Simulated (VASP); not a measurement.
# TbAgS2 (P-4m2) in VASP: a series of runs

Runs on TbAgS2. Level: PBE. Tasks: single point, relaxation of cell and atoms.

Everything below comes from runs of VASP 6.6.1. Logs are shortened: lines on timing, memory, paths and dates and some standing lists are left out, and cuts for length are marked.

**1. The cell of the first run**

Symmetry: P-4m2, No. 115, tetragonal system. The conventional cell has a = 4.402 Å, b = 4.402 Å, c = 5.578 Å, α = 90.00°, β = 90.00°, γ = 90.00°. Within 3.5 Å of Tb (site symmetry -4m2) lie 4 S at 2.62 Å. Ag (site symmetry -4m2) has 4 S at 2.59 Å within 3.4 Å. S (site symmetry 2mm) has 2 Ag at 2.59 Å and 2 Tb at 2.62 Å within 3.4 Å.

The cell was generated, and may not be a known phase.

**2. Single point, PBE**

INCAR reads:

```
PREC     = Accurate       # precision mode
ENCUT    = 500            # plane-wave cutoff, eV
EDIFF    = 1E-6           # SCF threshold, eV
ISMEAR   = 0              # smearing method
SIGMA    = 0.02           # smearing width, eV
LREAL    = F              # projectors in reciprocal space
LASPH    = T              # aspherical terms in the spheres
NELM     = 200            # most SCF steps
ALGO     = Normal         # electronic algorithm
ISIF     = 2              # what is computed and relaxed
LWAVE    = F              # write WAVECAR
LCHARG   = F              # write CHGCAR
GGA      = PE             # functional
NBANDS   = 24             # bands
GGA_COMPAT= F            
LMAXMIX  = 6              # l up to which the mixer works
```

KPOINTS reads:

```
regular mesh
0
Gamma
  6 6 6
```

POSCAR reads:

```
TbAgS2
1.0
    4.4017435134      0.0000000000      0.0000000000
    0.0000000000      4.4017435134      0.0000000000
    0.0000000000      0.0000000000      5.5781311215
Tb Ag S
1 1 2
Direct
    0.5000000000      0.5000000000      0.0000000000
    0.0000000000      0.0000000000      0.5000000000
    0.5000000000      0.0000000000      0.7438303593
    0.0000000000      0.5000000000      0.2561696407
```

Potentials or basis: VASP PAW PBE potentials, release 64 (Tb_3, Ag, S), 4f in core.

Command:

```bash
$ cat potpaw_PBE.64/Tb_3/POTCAR potpaw_PBE.64/Ag/POTCAR potpaw_PBE.64/S/POTCAR > POTCAR
$ mpirun -np 1 vasp_std > vasp.out
```

OUTCAR:

```text
PREC = Accurate
   ENCUT = 500
   EDIFF = 1E-6
   ISMEAR = 0
   LREAL = F
   LASPH = T
   NELM = 200
   ISIF = 2
   GGA = PE

 ion  position               nearest neighbor table
   1  0.500  0.500  0.000-   3 2.62   4 2.62   3 2.62   4 2.62
   2  0.000  0.000  0.500-   3 2.59   4 2.59   4 2.59   3 2.59
   3  0.500  0.000  0.744-   2 2.59   2 2.59   1 2.62   1 2.62
   4  0.000  0.500  0.256-   2 2.59   2 2.59   1 2.62   1 2.62

  LATTYP: Found a simple tetragonal cell.
 ALAT       =     4.4017435134
 C/A-ratio  =     1.2672549194

  Lattice vectors:

 A1 = (   4.4017435134,   0.0000000000,   0.0000000000)
 A2 = (   0.0000000000,   4.4017435134,   0.0000000000)
 A3 = (   0.0000000000,   0.0000000000,   5.5781311215)

Analysis of symmetry for initial positions (statically):
=====================================================================
 Subroutine PRICEL returns:
 Original cell was already a primitive cell.

 Routine SETGRP: Setting up the symmetry group for a
 simple tetragonal supercell.

 Subroutine GETGRP returns: Found  8 space group operations
 (whereof  8 operations were pure point group operations)
 out of a pool of 16 trial point group operations.

The static configuration has the point symmetry D_2d.

Analysis of symmetry for dynamics (positions and initial velocities):
=====================================================================
 Subroutine PRICEL returns:
 Original cell was already a primitive cell.

 Routine SETGRP: Setting up the symmetry group for a
 simple tetragonal supercell.

 Subroutine GETGRP returns: Found  8 space group operations
 (whereof  8 operations were pure point group operations)
 out of a pool of 16 trial point group operations.

The dynamic configuration has the point symmetry D_2d.

 Subroutine INISYM returns: Found  8 space group operations
 (whereof  8 operations are pure point group operations),
 and found     1 'primitive' translations

----------------------------------------------------------------------------------------

                                     Primitive cell

  volume of cell :     108.0782

  direct lattice vectors                    reciprocal lattice vectors
     4.401743513  0.000000000  0.000000000     0.227182705  0.000000000  0.000000000
[... 87 lines left out ...]
   LASPH  =      T    aspherical Exc in radial PAW
   ENCUT  =  500.0 eV  36.75 Ry    6.06 a.u.   8.03  8.03 10.17*2*pi/ulx,y,z
   NELM   =    200;   NELMIN=  2; NELMDL= -5     # of ELM steps
   EDIFF  = 0.1E-05   stopping-criterion for ELM
   LREAL  =      F    real-space projection
   EDIFFG = 0.1E-04   stopping-criterion for IOM
   NSW    =      0    number of steps for IOM
   IBRION =     -1    ionic relax: 0-MD 1-quasi-New 2-CG
   NFREE  =      0    steps in history (QN), initial steepest desc. (CG)
   ISIF   =      2    stress and relaxation
   ISYM   =      2    0-nonsym 1-usesym 2-fastsym
   POTIM  = 0.5000    time-step for ionic-motion
   TEBEG  =    0.0;   TEEND  =   0.0 temperature during run
   PSTRESS=    0.0 pullay stress
   NELECT =      32.0000    total number of electrons
   NUPDOWN=      -1.0000    fix difference up-down
   EMIN   =  10.00;   EMAX   =-10.00  energy-range for DOS
   EFERMI =   0.00;   METHOD = LEGACY
   ISMEAR =     0;   SIGMA  =   0.02  broadening in eV -4-tet -1-fermi 0-gaus
   EFERMI_NEDOS =   21; number of points for ismear=-14 and -15
   IALGO  =     38    algorithm
   IMIX   =      4    mixing-type and parameters
     AMIX     =   0.40;   BMIX     =  1.00
     AMIX_MAG =   1.60;   BMIX_MAG =  1.00
  volume/ion in A,a.u.               =      27.02       182.34
  Fermi-wavevector in a.u.,A,eV,Ry     =   1.091136  2.061947 16.198785  1.190577
  Thomas-Fermi vector in A             =   2.227375
   LORBIT       =      0    0 simple, 1 ext, 2 COOP (PROOUT), +10 PAW based schemes
   GGA     = PE    functional components
   LHFCALC =     F    Hartree Fock is set to
   AEXX    =    0.0000 exact exchange contribution
   IVDW    =     0    specifies the selected vdW correction
   LEPSILON=     F    determine dielectric tensor
   LRPA    =     F    only Hartree local field effects (RPA)
 non-spin polarized calculation
 Gauss-broadening in eV      SIGMA  =   0.02
  energy-cutoff  :      500.00
  volume of cell :      108.08
 maximum number of plane-waves:      2784
   NGX = 17   NGY = 17   NGZ = 21

 number of electron      31.9999998 magnetization

 Free energy of the ion-electron system (eV)
  ---------------------------------------------------
  ext. energy  EPLUGINS =         0.00000000
  ---------------------------------------------------
  free energy    TOTEN  =       -20.25327768 eV

  energy without entropy =      -20.25327768  energy(sigma->0) =      -20.25327768

 E-fermi :   2.6542     XC(G=0):  -8.9337

 val. band max:        2.5125365220   @ k =   0.0000   0.0000   0.5000
 cond. band min:       4.2199234506   @ k =   0.0000   0.0000   0.0000
 fundamental gap:      1.7073869286
 Fermi energy:         2.6542348382

 k-point     1 :       0.0000    0.0000    0.0000
  band No.  band energies     occupation
      1     -19.6495      2.00000
      2     -19.5227      2.00000
      3     -19.5227      2.00000
      4      -9.5144      2.00000
      5      -8.8706      2.00000
      6      -1.3813      2.00000
[... 637 lines left out ...]
     23       8.0961      0.00000
     24       9.8890      0.00000

 [... further k-points ...]

------------------------ aborting loop because EDIFF is reached ----------------------------------------

  FORCE on cell =-STRESS in cart. coord.  units (eV):
  Direction    XX          YY          ZZ          XY          YZ          ZX
  --------------------------------------------------------------------------------------
  -------------------------------------------------------------------------------------
  Total        0.0600934      0.0600934      0.0163248      0.0000000      0.0000000      0.0000000
  in kB        0.8908392      0.8908392      0.2420025      0.0000000      0.0000000      0.0000000
  external PRESSURE =       0.6745603 kB  Pullay stress =       0.0000000 kB

 VOLUME and BASIS-vectors are now :
 -----------------------------------------------------------------------------
  energy-cutoff  :      500.00
  volume of cell :      108.08
      direct lattice vectors                 reciprocal lattice vectors
     4.401743513  0.000000000  0.000000000     0.227182705  0.000000000  0.000000000
     0.000000000  4.401743513  0.000000000     0.000000000  0.227182705  0.000000000
     0.000000000  0.000000000  5.578131122     0.000000000  0.000000000  0.179271512

 POSITION                                       TOTAL-FORCE (eV/Angst)
 -----------------------------------------------------------------------------------
      2.20087      2.20087      0.00000        -0.000000      0.000000      0.000000
      0.00000      0.00000      2.78907        -0.000000     -0.000000      0.000000
      2.20087      0.00000      4.14918        -0.000000     -0.000000     -0.031697
      0.00000      2.20087      1.42895         0.000000     -0.000000      0.031697
 -----------------------------------------------------------------------------------
    total drift:                                0.000000     -0.000000     -0.000000

  FREE ENERGIE OF THE ION-ELECTRON SYSTEM (eV)
  ---------------------------------------------------
  free  energy   TOTEN  =       -20.2532776799 eV

  energy  without entropy=      -20.2532776799  energy(sigma->0) =      -20.25327768
```

Wall time 2.1 min (1 thread of Intel Xeon 8259CL, shared host); peak memory 0.27 GiB.

What came out:

| Quantity | Value |
| --- | --- |
| Free energy | -20.2533 eV |
| Pressure | 0.1 GPa |
| Largest force | 0.032 eV/Å |
| Band gap on the k mesh | 1.71 eV (least direct gap 2.10 eV) |

Forces in eV/Å, atoms in the order of the input:
```
Tb   0.000  0.000  0.000
Ag   0.000  0.000  0.000
S    0.000  0.000 -0.032
S    0.000  0.000  0.032
```

Levels at points of the mesh, in eV from the valence-band top:
| k point | band 12 | band 13 | band 14 | band 15 | band 16 | band 17 | band 18 | band 19 | band 20 | band 21 |
| --- | --- | --- | --- | --- | --- | --- | --- | --- | --- | --- |
| (0.00, 0.00, 0.00) | -2.18 | -2.02 | -0.83 | -0.39 | -0.39 | 1.71 | 3.01 | 3.18 | 3.56 | 5.86 |
| (0.50, 0.00, 0.00) | -2.66 | -1.68 | -1.47 | -0.72 | -0.50 | 3.19 | 3.68 | 3.79 | 4.04 | 4.60 |
| (0.50, 0.50, 0.00) | -1.74 | -1.68 | -1.53 | -1.53 | -0.85 | 2.30 | 2.30 | 2.81 | 3.44 | 4.73 |
| (0.00, 0.00, 0.50) | -2.47 | -2.32 | -0.89 | 0.00 | 0.00 | 3.10 | 3.54 | 4.10 | 4.23 | 5.00 |
| (0.50, 0.00, 0.50) | -2.64 | -1.59 | -1.48 | -0.43 | -0.16 | 3.19 | 3.26 | 3.39 | 4.12 | 4.64 |
| (0.50, 0.50, 0.50) | -2.56 | -1.95 | -1.70 | -1.70 | -1.28 | 2.79 | 2.79 | 3.87 | 3.89 | 4.49 |

Caveat: spin-orbit coupling is left out, which moves the levels of the heavy elements; the 4f electrons are frozen in the core, so they carry no moment and show no levels. A k mesh can miss the band edges.

**3. Relaxation of cell and atoms, PBE**

INCAR reads:

```
SYSTEM = TbAgS2
PREC = Accurate ; ENCUT = 500
EDIFF = 1E-7 ; ISMEAR = 0
SIGMA = 0.02 ; LREAL = .False.
LASPH = .True. ; NELM = 200
ALGO = Normal ; ISIF = 3
LWAVE = .False. ; LCHARG = .False.
GGA = PE ; IBRION = 2
NSW = 100 ; EDIFFG = -0.01
GGA_COMPAT = .False. ; NELMIN = 4
LMAXMIX = 6
```

KPOINTS reads:

```
Automatic mesh
0
Gamma
  6 6 6
  0 0 0
```

POSCAR is that of step 2.

Potentials or basis: VASP PAW PBE potentials, release 64 (Tb_3, Ag, S), 4f in core.

Command:

```bash
$ cat potpaw_PBE.64/Tb_3/POTCAR potpaw_PBE.64/Ag/POTCAR potpaw_PBE.64/S/POTCAR > POTCAR
$ mpirun -np 1 vasp_std > vasp.out
```

It took 5.1 min on 1 thread of Intel Xeon 8259CL, shared host; peak memory 0.28 GiB.

The run converged. Its results:

| Quantity | Value |
| --- | --- |
| Free energy | -20.2535 eV |
| Energy gained by relaxing | 0.0 meV/atom |
| Ionic steps | 5 |
| Pressure after relaxing | 0.0 GPa |
| Largest force after relaxing | 0.005 eV/Å |
| Band gap on the k mesh | 1.70 eV (least direct gap 2.09 eV) |

Forces in eV/Å, atoms in the order of the input:
```
Tb   0.000  0.000  0.000
Ag   0.000  0.000  0.000
S    0.000  0.000  0.005
S    0.000  0.000 -0.005
```

Step by step:
```tsv
step	energy change (eV)	largest force (eV/Å)	pressure (GPa)	volume (Å³)
1	0.0000	0.0316	0.07	108.08
2	-0.0001	0.0129	-0.05	108.26
3	-0.0001	0.0133	-0.05	108.25
4	-0.0001	0.0067	-0.03	108.19
5	-0.0002	0.0046	0.00	108.08
```

Final structure:
```
Tb Ag S
1.0
     4.40462    0.00000    0.00000
     0.00000    4.40462    0.00000
     0.00000    0.00000    5.57075
Tb Ag S
1 1 2
Direct
  0.50000 0.50000 0.00000
  0.00000 0.00000 0.50000
  0.50000 0.00000 0.74300
  0.00000 0.50000 0.25700
```

Levels at points of the mesh, in eV from the valence-band top:
| k point | band 12 | band 13 | band 14 | band 15 | band 16 | band 17 | band 18 | band 19 | band 20 |
| --- | --- | --- | --- | --- | --- | --- | --- | --- | --- |
| (0.00, 0.00, 0.00) | -2.19 | -2.01 | -0.82 | -0.39 | -0.39 | 1.70 | 2.99 | 3.16 | 3.56 |
| (0.50, 0.00, 0.00) | -2.66 | -1.68 | -1.47 | -0.72 | -0.49 | 3.19 | 3.66 | 3.78 | 4.03 |
| (0.50, 0.50, 0.00) | -1.74 | -1.68 | -1.54 | -1.54 | -0.85 | 2.30 | 2.30 | 2.81 | 3.43 |
| (0.00, 0.00, 0.50) | -2.47 | -2.31 | -0.89 | 0.00 | 0.00 | 3.10 | 3.53 | 4.11 | 4.22 |
| (0.50, 0.00, 0.50) | -2.65 | -1.59 | -1.48 | -0.43 | -0.16 | 3.19 | 3.25 | 3.39 | 4.11 |
| (0.50, 0.50, 0.50) | -2.56 | -1.94 | -1.71 | -1.71 | -1.28 | 2.78 | 2.78 | 3.86 | 3.88 |

Caveat: spin-orbit coupling is left out, which moves the levels of the heavy elements; the 4f electrons are frozen in the core, so they carry no moment and show no levels. A k mesh can miss the band edges.
